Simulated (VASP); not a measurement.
# Nb2AsC (P6_3/mmc) in VASP: single point with LDA

Aim: the single point of Nb2AsC with LDA.

All numbers are computed with VASP 6.6.1; they aren't measurements. Logs are shortened: lines on timing, memory, paths and dates and some standing lists are left out, and cuts for length are marked.

## (1) The cell of the first run

The structure is hexagonal, space group P6_3/mmc (No. 194). The conventional cell has a = 3.357 Å, b = 3.357 Å, c = 11.932 Å, α = 90.00°, β = 90.00°, γ = 120.00°. Nb (site symmetry 3m) has 3 C at 2.24 Å and 3 As at 2.69 Å and 3 Nb at 2.95 Å within 3.0 Å. Within 3.6 Å of As (site symmetry -6m2) lie 6 Nb at 2.69 Å and 6 As at 3.36 Å and 6 C at 3.56 Å. Within 3.0 Å of C (site symmetry -3m) lie 6 Nb at 2.24 Å.

## (2) Single point, LDA

The input, INCAR:

```
SYSTEM = Nb2AsC
  PREC = Accurate
  ENCUT = 520
  EDIFF = 1E-7
  ISMEAR = 1
  SIGMA = 0.25
  LREAL = .False.
  LASPH = .True.
  NELM = 100
  ALGO = Normal
  ISIF = 2
  LWAVE = .False.
  LCHARG = .True.
  LELF = .True.
  LVHAR = .True.
  NBANDS = 45
```

The input, KPOINTS:

```
regular mesh
0
Gamma
  18 18 6
  0 0 0
```

The input, POSCAR:

```
Nb2AsC
1.0
    3.3572416771      0.0000000000      0.0000000000
   -1.6786208385      2.9074565790      0.0000000000
    0.0000000000      0.0000000000     11.9319563700
Nb As C
4 2 2
Direct
    0.3333333333      0.6666666667      0.4066671321
    0.6666666667      0.3333333333      0.9066671321
    0.6666666667      0.3333333333      0.5933328679
    0.3333333333      0.6666666667      0.0933328679
    0.6666666667      0.3333333333      0.2500000000
    0.3333333333      0.6666666667      0.7500000000
    0.0000000000      0.0000000000      0.5000000000
    0.0000000000      0.0000000000      0.0000000000
```

Potentials or basis: VASP PAW LDA potentials, release 64 (Nb_sv, As, C).

On the command line:

```bash
> cat potpaw_LDA.64/Nb_sv/POTCAR potpaw_LDA.64/As/POTCAR potpaw_LDA.64/C/POTCAR > POTCAR
> mpirun -np 1 vasp_std > vasp.out
```

OUTCAR:

```text
SYSTEM = Nb2AsC
   PREC = Accurate
   ENCUT = 520
   EDIFF = 1E-7
   ISMEAR = 1
   LREAL = .False.
   LASPH = .True.
   NELM = 100
   ISIF = 2

 ion  position               nearest neighbor table
   1  0.333  0.667  0.407-   7 2.24   7 2.24   7 2.24   5 2.69   5 2.69   5 2.69   3 2.95   3 2.95
                             3 2.95
   2  0.667  0.333  0.907-   8 2.24   8 2.24   8 2.24   6 2.69   6 2.69   6 2.69   4 2.95   4 2.95
                             4 2.95
   3  0.667  0.333  0.593-   7 2.24   7 2.24   7 2.24   6 2.69   6 2.69   6 2.69   1 2.95   1 2.95
                             1 2.95
   4  0.333  0.667  0.093-   8 2.24   8 2.24   8 2.24   5 2.69   5 2.69   5 2.69   2 2.95   2 2.95
                             2 2.95
   5  0.667  0.333  0.250-   1 2.69   4 2.69   1 2.69   4 2.69   1 2.69   4 2.69
   6  0.333  0.667  0.750-   2 2.69   3 2.69   2 2.69   3 2.69   2 2.69   3 2.69
   7  0.000  0.000  0.500-   1 2.24   3 2.24   1 2.24   3 2.24   3 2.24   1 2.24
   8  0.000  0.000  0.000-   2 2.24   4 2.24   4 2.24   2 2.24   2 2.24   4 2.24

  LATTYP: Found a hexagonal cell.
 ALAT       =     3.3572416771
 C/A-ratio  =     3.5540951524

  Lattice vectors:

 A1 = (   3.3572416771,   0.0000000000,   0.0000000000)
 A2 = (  -1.6786208385,   2.9074565790,   0.0000000000)
 A3 = (   0.0000000000,   0.0000000000,  11.9319563700)

Analysis of symmetry for initial positions (statically):
=====================================================================
 Subroutine PRICEL returns:
 Original cell was already a primitive cell.

 Routine SETGRP: Setting up the symmetry group for a
 hexagonal supercell.

 Subroutine GETGRP returns: Found 24 space group operations
 (whereof 12 operations were pure point group operations)
 out of a pool of 24 trial point group operations.

The static configuration has the point symmetry D_3d.
 The point group associated with its full space group is D_6h.

Analysis of symmetry for dynamics (positions and initial velocities):
=====================================================================
 Subroutine PRICEL returns:
 Original cell was already a primitive cell.

 Routine SETGRP: Setting up the symmetry group for a
 hexagonal supercell.

 Subroutine GETGRP returns: Found 24 space group operations
 (whereof 12 operations were pure point group operations)
 out of a pool of 24 trial point group operations.

The dynamic configuration has the point symmetry D_3d.
 The point group associated with its full space group is D_6h.

 Subroutine INISYM returns: Found 24 space group operations
 (whereof 12 operations are pure point group operations),
 and found     1 'primitive' translations

----------------------------------------------------------------------------------------

                                     Primitive cell

  volume of cell :     116.4682

  direct lattice vectors                    reciprocal lattice vectors
     3.357241677  0.000000000  0.000000000     0.297863573  0.171971614  0.000000000
    -1.678620839  2.907456579  0.000000000     0.000000000  0.343943228  0.000000000
     0.000000000  0.000000000 11.931956370     0.000000000  0.000000000  0.083808553

  length of vectors
     3.357241677  3.357241677 11.931956370     0.343943228  0.343943228  0.083808553

  position of ions in fractional coordinates (direct lattice)
     0.333333333  0.666666667  0.406667132
     0.666666667  0.333333333  0.906667132
     0.666666667  0.333333333  0.593332868
     0.333333333  0.666666667  0.093332868
     0.666666667  0.333333333  0.250000000
     0.333333333  0.666666667  0.750000000
     0.000000000  0.000000000  0.500000000
     0.000000000  0.000000000  0.000000000

  ion indices of the primitive-cell ions
   primitive index   ion index
                 1           1
                 2           2
                 3           3
                 4           4
                 5           5
                 6           6
                 7           7
                 8           8

----------------------------------------------------------------------------------------

 KPOINTS: regular mesh

Automatic generation of k-mesh.
 Grid dimensions read from file:
 generate k-points for:   18   18    6

 Generating k-lattice:

  Cartesian coordinates                     Fractional coordinates (reciprocal lattice)
     0.016547976  0.009553979  0.000000000     0.055555556  0.000000000  0.000000000
     0.000000000  0.019107957  0.000000000     0.000000000  0.055555556  0.000000000
     0.000000000  0.000000000  0.013968092     0.000000000  0.000000000  0.166666667

  Length of vectors
     0.019107957  0.019107957  0.013968092

  Shift w.r.t. Gamma in fractional coordinates (k-lattice)
     0.000000000  0.000000000  0.000000000

 Subroutine IBZKPT returns following result:
 ===========================================

 Found    148 irreducible k-points:

 Following reciprocal coordinates:
            Coordinates               Weight
  0.000000  0.000000  0.000000      1.000000
  0.055556 -0.000000  0.000000      6.000000
  0.111111 -0.000000  0.000000      6.000000
  0.166667  0.000000  0.000000      6.000000
  0.222222 -0.000000  0.000000      6.000000
  0.277778 -0.000000  0.000000      6.000000
[... 16 lines left out ...]
  0.333333  0.111111  0.000000     12.000000
  0.388889  0.111111  0.000000     12.000000
 [... further k-points ...]
   k-points           NKPTS =    148   k-points in BZ     NKDIM =    148   number of bands    NBANDS=     45
   number of dos      NEDOS =    301   number of ions     NIONS =      8
   total plane-waves  NPLWV =  70560
   dimension x,y,z NGX =    28 NGY =   28 NGZ =   90
   dimension x,y,z NGXF=    56 NGYF=   56 NGZF=  180
   ions per type =               4   2   2
   NGX,Y,Z   is equivalent  to a cutoff of  13.87, 13.87, 12.54 a.u.
   NGXF,Y,Z  is equivalent  to a cutoff of  27.73, 27.73, 25.08 a.u.
 SYSTEM =  Nb2AsC
   PREC   = accura    normal or accurate (medium, high low for compatibility)
   ISTART =      0    job   : 0-new  1-cont  2-samecut
   ICHARG =      2    charge: 1-file 2-atom 10-const
   ISPIN  =      1    spin polarized calculation?
   LNONCOLLINEAR =      F non collinear calculations
   LSORBIT =      F    spin-orbit coupling
   LASPH  =      T    aspherical Exc in radial PAW
   ENCUT  =  520.0 eV  38.22 Ry    6.18 a.u.   6.24  6.24 22.19*2*pi/ulx,y,z
   NELM   =    100;   NELMIN=  2; NELMDL= -5     # of ELM steps
   EDIFF  = 0.1E-06   stopping-criterion for ELM
   LREAL  =      F    real-space projection
   EDIFFG = 0.1E-05   stopping-criterion for IOM
   NSW    =      0    number of steps for IOM
   IBRION =     -1    ionic relax: 0-MD 1-quasi-New 2-CG
   NFREE  =      0    steps in history (QN), initial steepest desc. (CG)
   ISIF   =      2    stress and relaxation
   ISYM   =      2    0-nonsym 1-usesym 2-fastsym
   POTIM  = 0.5000    time-step for ionic-motion
   TEBEG  =    0.0;   TEEND  =   0.0 temperature during run
   PSTRESS=    0.0 pullay stress
   NELECT =      70.0000    total number of electrons
   NUPDOWN=      -1.0000    fix difference up-down
   EMIN   =  10.00;   EMAX   =-10.00  energy-range for DOS
   EFERMI =   0.00;   METHOD = LEGACY
   ISMEAR =     1;   SIGMA  =   0.25  broadening in eV -4-tet -1-fermi 0-gaus
   EFERMI_NEDOS =   21; number of points for ismear=-14 and -15
   IALGO  =     38    algorithm
   IMIX   =      4    mixing-type and parameters
     AMIX     =   0.40;   BMIX     =  1.00
     AMIX_MAG =   1.60;   BMIX_MAG =  1.00
  volume/ion in A,a.u.               =      14.56        98.25
  Fermi-wavevector in a.u.,A,eV,Ry     =   1.381566  2.610781 25.969780  1.908725
  Thomas-Fermi vector in A             =   2.506339
   LORBIT       =      0    0 simple, 1 ext, 2 COOP (PROOUT), +10 PAW based schemes
   GGA     = CA    functional components
   LHFCALC =     F    Hartree Fock is set to
   AEXX    =    0.0000 exact exchange contribution
   IVDW    =     0    specifies the selected vdW correction
   LEPSILON=     F    determine dielectric tensor
   LRPA    =     F    only Hartree local field effects (RPA)
 non-spin polarized calculation
 Methfessel and Paxton  Order N= 1 SIGMA  =   0.25
  energy-cutoff  :      520.00
  volume of cell :      116.47
 maximum number of plane-waves:      3165
 NGX is ok and might be reduce to    28
   NGX = 13   NGY = 13   NGZ = 45

 number of electron      70.0000002 magnetization

 Free energy of the ion-electron system (eV)
  ---------------------------------------------------
  ext. energy  EPLUGINS =         0.00000000
  ---------------------------------------------------
  free energy    TOTEN  =       -81.86452746 eV

  energy without entropy =      -81.86619836  energy(sigma->0) =      -81.86508443

 E-fermi :  10.6684     XC(G=0): -12.4137

 val. band max:       10.6630343732   @ k =   0.0556  -0.0000   0.5000
 cond. band min:      10.6695924248   @ k =   0.2222   0.1111   0.5000
 fundamental gap:      0.0065580516
 Fermi energy:        10.6683907774

 k-point     1 :       0.0000    0.0000    0.0000
  band No.  band energies     occupation
      1     -44.5998      2.00000
      2     -44.5975      2.00000
      3     -44.4818      2.00000
      4     -44.4794      2.00000
      5     -21.2420      2.00000
      6     -21.1902      2.00000
[... 37 lines left out ...]
     44      12.5671     -0.00000
     45      12.5938     -0.00000

 k-point     2 :       0.0556   -0.0000    0.0000
  band No.  band energies     occupation
      1     -44.5979      2.00000
      2     -44.5957      2.00000
      3     -44.4815      2.00000
      4     -44.4792      2.00000
      5     -21.2383      2.00000
      6     -21.1871      2.00000
[... 37 lines left out ...]
     44      12.6132     -0.00000
     45      12.7771     -0.00000

 k-point     3 :       0.1111   -0.0000    0.0000
  band No.  band energies     occupation
      1     -44.5926      2.00000
      2     -44.5904      2.00000
      3     -44.4809      2.00000
      4     -44.4786      2.00000
      5     -21.2277      2.00000
      6     -21.1784      2.00000
[... 997 lines left out ...]
     44      13.3461     -0.00000
     45      14.1258     -0.00000

 k-point    24 :       0.3889    0.1111    0.0000
  band No.  band energies     occupation
      1     -44.5261      2.00000
      2     -44.5239      2.00000
      3     -44.4868      2.00000
      4     -44.4846      2.00000
      5     -21.1726      2.00000
      6     -21.1548      2.00000
[... 37 lines left out ...]
     44      13.4563     -0.00000
     45      14.1238     -0.00000

 [... further k-points ...]

------------------------ aborting loop because EDIFF is reached ----------------------------------------

  FORCE on cell =-STRESS in cart. coord.  units (eV):
  Direction    XX          YY          ZZ          XY          YZ          ZX
  --------------------------------------------------------------------------------------
  -------------------------------------------------------------------------------------
  Total       -8.2198846     -8.2198846     -7.1597689     -0.0000000     -0.0000000      0.0000000
  in kB     -113.0755742   -113.0755742    -98.4922566     -0.0000000     -0.0000000      0.0000000
  external PRESSURE =    -108.2144683 kB  Pullay stress =       0.0000000 kB

 VOLUME and BASIS-vectors are now :
 -----------------------------------------------------------------------------
  energy-cutoff  :      520.00
  volume of cell :      116.47
      direct lattice vectors                 reciprocal lattice vectors
     3.357241677  0.000000000  0.000000000     0.297863573  0.171971614  0.000000000
    -1.678620839  2.907456579  0.000000000     0.000000000  0.343943228  0.000000000
     0.000000000  0.000000000 11.931956370     0.000000000  0.000000000  0.083808553

 POSITION                                       TOTAL-FORCE (eV/Angst)
 -----------------------------------------------------------------------------------
     -0.00000      1.93830      4.85233         0.000000     -0.000000      0.003064
      1.67862      0.96915     10.81831        -0.000000      0.000000      0.003064
      1.67862      0.96915      7.07962        -0.000000      0.000000     -0.003064
     -0.00000      1.93830      1.11364         0.000000     -0.000000     -0.003064
      1.67862      0.96915      2.98299        -0.000000      0.000000      0.000000
     -0.00000      1.93830      8.94897         0.000000     -0.000000      0.000000
      0.00000      0.00000      5.96598         0.000000      0.000000      0.000000
      0.00000      0.00000      0.00000         0.000000      0.000000      0.000000
 -----------------------------------------------------------------------------------
    total drift:                               -0.000001      0.000000     -0.000000

  FREE ENERGIE OF THE ION-ELECTRON SYSTEM (eV)
  ---------------------------------------------------
  free  energy   TOTEN  =       -81.8645274599 eV

  energy  without entropy=      -81.8661983612  energy(sigma->0) =      -81.86508443
```

It took 12 min on 1 thread of Intel Xeon Platinum 8488C (Sapphire Rapids), shared host; peak memory 0.67 GiB.

Results:

```
Free energy            : -81.8645 eV
Pressure               : -10.8 GPa
Largest force          : 0.003 eV/Å
Band gap on the k mesh : zero (bands 35 and 36 overlap by 1.96 eV)
```

Forces on the atoms (eV/Å):
```
Nb   0.000  0.000  0.003
Nb   0.000  0.000  0.003
Nb   0.000  0.000 -0.003
Nb   0.000  0.000 -0.003
As   0.000  0.000  0.000
As   0.000  0.000  0.000
C    0.000  0.000  0.000
C    0.000  0.000  0.000
```

Stress tensor (GPa, compression positive):
```
-11.31   0.00   0.00
  0.00 -11.31   0.00
  0.00   0.00  -9.85
```

Caveat: the cell stands under tension.
